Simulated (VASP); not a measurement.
# YCl (R-3m) in VASP: a series of runs

YCl is run at these levels: PBEsol; tasks: electric field gradients.

All numbers are computed with VASP 6.6.1; they aren't measurements. Logs are shortened: lines on timing, memory, paths and dates and some standing lists are left out, and cuts for length are marked.

## (1) The cell of the first run

The structure is trigonal, space group R-3m (No. 166). The conventional cell has a = 3.752 Å, b = 3.752 Å, c = 27.525 Å, α = 90.00°, β = 90.00°, γ = 120.00°. Y (site symmetry 3m) has 3 Cl at 2.75 Å and 3 Y at 3.51 Å within 3.6 Å. Cl (site symmetry 3m) has 3 Y at 2.75 Å and 9 Cl at 3.72 to 3.75 Å within 3.8 Å.

## (2) Electric field gradients, PBEsol

The input, INCAR:

```
PREC = Accurate ; ENCUT = 520
EDIFF = 1E-8 ; ISMEAR = -1
SIGMA = 0.02 ; LREAL = False
LASPH = True ; NELM = 100
ALGO = Normal ; ISIF = 2
LWAVE = False ; LCHARG = False
GGA = PS ; LEFG = True
NBANDS = 26
```

The input, KPOINTS:

```
Automatic mesh
0
Gamma
  8 8 8
```

The input, POSCAR:

```
YCl
1.0
    1.8761506230      1.0831960672      9.1750000000
   -1.8761506230      1.0831960672      9.1750000000
    0.0000000000     -2.1663921344      9.1750000000
Y Cl
2 2
Direct
    0.2168300000      0.2168300000      0.2168300000
    0.7831700000      0.7831700000      0.7831700000
    0.3883000000      0.3883000000      0.3883000000
    0.6117000000      0.6117000000      0.6117000000
```

Potentials or basis: VASP PAW PBE potentials, release 64 (Y_sv, Cl).

On the command line:

```console
$ cat potpaw_PBE.64/Y_sv/POTCAR potpaw_PBE.64/Cl/POTCAR > POTCAR
$ mpirun -np 1 vasp_std > vasp.out
```

OUTCAR:

```text
PREC = Accurate
   ENCUT = 520
   EDIFF = 1E-8
   ISMEAR = -1
   LREAL = False
   LASPH = True
   NELM = 100
   ISIF = 2
   GGA = PS

 ion  position               nearest neighbor table
   1  0.217  0.217  0.217-   4 2.75   4 2.75   4 2.75   2 3.51   2 3.51   2 3.51
   2  0.783  0.783  0.783-   3 2.75   3 2.75   3 2.75   1 3.51   1 3.51   1 3.51
   3  0.388  0.388  0.388-   2 2.75   2 2.75   2 2.75
   4  0.612  0.612  0.612-   1 2.75   1 2.75   1 2.75

  LATTYP: Found a trigonal (rhomboedric) cell.
 ALAT       =     9.4272944093
 COS(alpha) =     0.9207879488

  Lattice vectors:

 A1 = (   1.8761506230,   1.0831960672,   9.1750000000)
 A2 = (  -1.8761506230,   1.0831960672,   9.1750000000)
 A3 = (   0.0000000000,  -2.1663921344,   9.1750000000)

Analysis of symmetry for initial positions (statically):
=====================================================================
 Subroutine PRICEL returns:
 Original cell was already a primitive cell.

 Routine SETGRP: Setting up the symmetry group for a
 trigonal (rhombohedral) supercell.

 Subroutine GETGRP returns: Found 12 space group operations
 (whereof 12 operations were pure point group operations)
 out of a pool of 12 trial point group operations.

The static configuration has the point symmetry D_3d.

Analysis of symmetry for dynamics (positions and initial velocities):
=====================================================================
 Subroutine PRICEL returns:
 Original cell was already a primitive cell.

 Routine SETGRP: Setting up the symmetry group for a
 trigonal (rhombohedral) supercell.

 Subroutine GETGRP returns: Found 12 space group operations
 (whereof 12 operations were pure point group operations)
 out of a pool of 12 trial point group operations.

The dynamic configuration has the point symmetry D_3d.

 Subroutine INISYM returns: Found 12 space group operations
 (whereof 12 operations are pure point group operations),
 and found     1 'primitive' translations

----------------------------------------------------------------------------------------

                                     Primitive cell

  volume of cell :     111.8748

  direct lattice vectors                    reciprocal lattice vectors
     1.876150623  1.083196067  9.175000000     0.266503123  0.153865650  0.036330609
    -1.876150623  1.083196067  9.175000000    -0.266503123  0.153865650  0.036330609
     0.000000000 -2.166392134  9.175000000     0.000000000 -0.307731299  0.036330609

  length of vectors
     9.427294409  9.427294409  9.427294409     0.309868465  0.309868465  0.309868465

  position of ions in fractional coordinates (direct lattice)
     0.216830000  0.216830000  0.216830000
     0.783170000  0.783170000  0.783170000
     0.388300000  0.388300000  0.388300000
     0.611700000  0.611700000  0.611700000

  ion indices of the primitive-cell ions
   primitive index   ion index
                 1           1
                 2           2
                 3           3
                 4           4

----------------------------------------------------------------------------------------

 KPOINTS: Automatic mesh

Automatic generation of k-mesh.
 Grid dimensions read from file:
 generate k-points for:    8    8    8

 Generating k-lattice:

  Cartesian coordinates                     Fractional coordinates (reciprocal lattice)
     0.033312890  0.019233206  0.004541326     0.125000000  0.000000000  0.000000000
    -0.033312890  0.019233206  0.004541326     0.000000000  0.125000000  0.000000000
     0.000000000 -0.038466412  0.004541326     0.000000000  0.000000000  0.125000000

  Length of vectors
     0.038733558  0.038733558  0.038733558

  Shift w.r.t. Gamma in fractional coordinates (k-lattice)
     0.000000000  0.000000000  0.000000000

 Subroutine IBZKPT returns following result:
 ===========================================

 Found     65 irreducible k-points:
[... 34 lines left out ...]
   NGX,Y,Z   is equivalent  to a cutoff of  12.34, 12.34, 12.34 a.u.
   NGXF,Y,Z  is equivalent  to a cutoff of  24.69, 24.69, 24.69 a.u.
 SYSTEM =  unknown system
   PREC   = accura    normal or accurate (medium, high low for compatibility)
   ISTART =      0    job   : 0-new  1-cont  2-samecut
   ICHARG =      2    charge: 1-file 2-atom 10-const
   ISPIN  =      1    spin polarized calculation?
   LNONCOLLINEAR =      F non collinear calculations
   LSORBIT =      F    spin-orbit coupling
   LASPH  =      T    aspherical Exc in radial PAW
   ENCUT  =  520.0 eV  38.22 Ry    6.18 a.u.  17.53 17.53 17.53*2*pi/ulx,y,z
   NELM   =    100;   NELMIN=  2; NELMDL= -5     # of ELM steps
   EDIFF  = 0.1E-07   stopping-criterion for ELM
   LREAL  =      F    real-space projection
   EDIFFG = 0.1E-06   stopping-criterion for IOM
   NSW    =      0    number of steps for IOM
   IBRION =     -1    ionic relax: 0-MD 1-quasi-New 2-CG
   NFREE  =      0    steps in history (QN), initial steepest desc. (CG)
   ISIF   =      2    stress and relaxation
   ISYM   =      2    0-nonsym 1-usesym 2-fastsym
   POTIM  = 0.5000    time-step for ionic-motion
   TEBEG  =    0.0;   TEEND  =   0.0 temperature during run
   PSTRESS=    0.0 pullay stress
   NELECT =      36.0000    total number of electrons
   NUPDOWN=      -1.0000    fix difference up-down
   EMIN   =  10.00;   EMAX   =-10.00  energy-range for DOS
   EFERMI =   0.00;   METHOD = LEGACY
   ISMEAR =    -1;   SIGMA  =   0.02  broadening in eV -4-tet -1-fermi 0-gaus
   EFERMI_NEDOS =   21; number of points for ismear=-14 and -15
   IALGO  =     38    algorithm
   IMIX   =      4    mixing-type and parameters
     AMIX     =   0.40;   BMIX     =  1.00
     AMIX_MAG =   1.60;   BMIX_MAG =  1.00
  volume/ion in A,a.u.               =      27.97       188.74
  Fermi-wavevector in a.u.,A,eV,Ry     =   1.121842  2.119974 17.123328  1.258529
  Thomas-Fermi vector in A             =   2.258498
   LORBIT       =      0    0 simple, 1 ext, 2 COOP (PROOUT), +10 PAW based schemes
   GGA     = PS    functional components
   LHFCALC =     F    Hartree Fock is set to
   AEXX    =    0.0000 exact exchange contribution
   IVDW    =     0    specifies the selected vdW correction
   LEPSILON=     F    determine dielectric tensor
   LRPA    =     F    only Hartree local field effects (RPA)
 non-spin polarized calculation
  energy-cutoff  :      520.00
  volume of cell :      111.87
 maximum number of plane-waves:      3037
   NGX = 35   NGY = 35   NGZ = 35

 number of electron      35.9999998 magnetization

 Free energy of the ion-electron system (eV)
  ---------------------------------------------------
  ext. energy  EPLUGINS =         0.00000000
  ---------------------------------------------------
  free energy    TOTEN  =       -23.51223259 eV

  energy without entropy =      -23.49248028  energy(sigma->0) =      -23.50235644

 E-fermi :   3.1848     XC(G=0):  -9.1431

 val. band max:        3.1836860303   @ k =  -0.3750   0.3750   0.3750
 cond. band min:       3.1889177837   @ k =   0.5000   0.2500   0.0000
 fundamental gap:      0.0052317533
 Fermi energy:         3.1848012148

 k-point     1 :       0.0000    0.0000    0.0000
  band No.  band energies     occupation
      1     -39.5471      2.00000
      2     -39.5066      2.00000
      3     -19.7653      2.00000
      4     -19.4713      2.00000
      5     -19.4390      2.00000
      6     -19.4390      2.00000
[... 685 lines left out ...]
     25       6.7732      0.00000
     26       6.8970      0.00000

 [... further k-points ...]

------------------------ aborting loop because EDIFF is reached ----------------------------------------

  FORCE on cell =-STRESS in cart. coord.  units (eV):
  Direction    XX          YY          ZZ          XY          YZ          ZX
  --------------------------------------------------------------------------------------
  -------------------------------------------------------------------------------------
  Total       -1.0853543     -1.0853543      0.6418633      0.0000000     -0.0000000      0.0000000
  in kB      -15.5435423    -15.5435423      9.1922326      0.0000000     -0.0000000      0.0000000
  external PRESSURE =      -7.2982840 kB  Pullay stress =       0.0000000 kB

 VOLUME and BASIS-vectors are now :
 -----------------------------------------------------------------------------
  energy-cutoff  :      520.00
  volume of cell :      111.87
      direct lattice vectors                 reciprocal lattice vectors
     1.876150623  1.083196067  9.175000000     0.266503123  0.153865650  0.036330609
    -1.876150623  1.083196067  9.175000000    -0.266503123  0.153865650  0.036330609
     0.000000000 -2.166392134  9.175000000     0.000000000 -0.307731299  0.036330609

 POSITION                                       TOTAL-FORCE (eV/Angst)
 -----------------------------------------------------------------------------------
      0.00000      0.00000      5.96825         0.000000     -0.000000      0.108728
      0.00000      0.00000     21.55675         0.000000      0.000000     -0.108728
      0.00000      0.00000     10.68796         0.000000     -0.000000     -0.006337
      0.00000      0.00000     16.83704         0.000000     -0.000000      0.006337
 -----------------------------------------------------------------------------------
    total drift:                               -0.000000      0.000000     -0.000000

  FREE ENERGIE OF THE ION-ELECTRON SYSTEM (eV)
  ---------------------------------------------------
  free  energy   TOTEN  =       -23.5122325925 eV

  energy  without entropy=      -23.4924802848  energy(sigma->0) =      -23.50235644

 Electric field gradients (V/A^2)
---------------------------------------------------------------------
 ion       V_xx      V_yy      V_zz      V_xy      V_xz      V_yz
---------------------------------------------------------------------
   1      16.259    16.259   -32.517    -0.000    -0.000     0.000
   2      16.259    16.259   -32.517    -0.000     0.000     0.000
   3       2.961     2.961    -5.922     0.000    -0.000     0.000
   4       2.961     2.961    -5.922    -0.000    -0.000     0.000
---------------------------------------------------------------------

 Electric field gradients after diagonalization (V/A^2)
 (convention: |V_zz| > |V_xx| > |V_yy|)
----------------------------------------------------------------------
 ion       V_xx      V_yy      V_zz     asymmetry (V_yy - V_xx)/ V_zz
----------------------------------------------------------------------
   1      16.259    16.259   -32.517       0.000
   2      16.259    16.259   -32.517       0.000
   3       2.961     2.961    -5.922       0.000
   4       2.961     2.961    -5.922       0.000
----------------------------------------------------------------------

           NMR quadrupolar parameters

 Cq : quadrupolar parameter    Cq=e*Q*V_zz/h
 eta: asymmetry parameters     (V_yy - V_xx)/ V_zz
 Q  : nuclear electric quadrupole moment in mb (millibarn)
----------------------------------------------------------------------
 ion       Cq(MHz)       eta       Q (mb)
----------------------------------------------------------------------
   1      -0.079       0.000       1.000
   2      -0.079       0.000       1.000
   3      -0.014       0.000       1.000
   4      -0.014       0.000       1.000
----------------------------------------------------------------------
```

It took 12 min on 1 thread of Intel Xeon Platinum 8559C (Emerald Rapids), shared host; peak memory 0.81 GiB.

Results:

```
Free energy                             : -23.5122 eV
Pressure                                : -0.7 GPa
Largest force                           : 0.109 eV/Å
Band gap on the k mesh                  : zero (bands 18 and 19 overlap by 0.14 eV)
Largest electric field gradient by atom : Y -32.5; Cl -5.9 V/Å²
```

Forces in eV/Å, atoms in the order of the input:
```
Y    0.000  0.000  0.109
Y    0.000  0.000 -0.109
Cl   0.000  0.000 -0.006
Cl   0.000  0.000  0.006
```

Stress tensor (GPa, compression positive):
```
-1.55  0.00  0.00
 0.00 -1.55  0.00
 0.00  0.00  0.92
```

Levels at points of the mesh, in eV from the Fermi level:
```
           k point  band 14  band 15  band 16  band 17  band 18  band 19  band 20  band 21  band 22  band 23
(0.00, 0.00, 0.00)    -4.26    -4.14    -4.14    -2.04     0.07     1.74     1.74     2.01     2.30     2.30
(0.50, 0.00, 0.00)    -4.62    -4.57    -4.41    -0.50    -0.25    -0.02     1.10     2.49     4.00     4.51
(0.50, 0.50, 0.00)    -4.63    -4.59    -4.38    -0.63    -0.14    -0.07     1.21     2.45     4.46     4.49
(0.50, 0.50, 0.50)    -4.23    -4.17    -4.17    -1.65    -0.24     1.71     1.71     1.90     2.36     2.36
```

Electric field gradients, principal values (V/Å²):
| atom | least | middle | greatest (by size) |
| --- | --- | --- | --- |
| 1 Y | 16.259 | 16.259 | -32.517 |
| 2 Y | 16.259 | 16.259 | -32.517 |
| 3 Cl | 2.961 | 2.961 | -5.922 |
| 4 Cl | 2.961 | 2.961 | -5.922 |

Caveat: without QUAD_EFG the Cq values of the log hold for a quadrupole moment of 1 mb, not for the nuclei; the PAW data sets were made with another functional, which shifts forces and pressure a little.

(Part 1 of 2 ends here.)
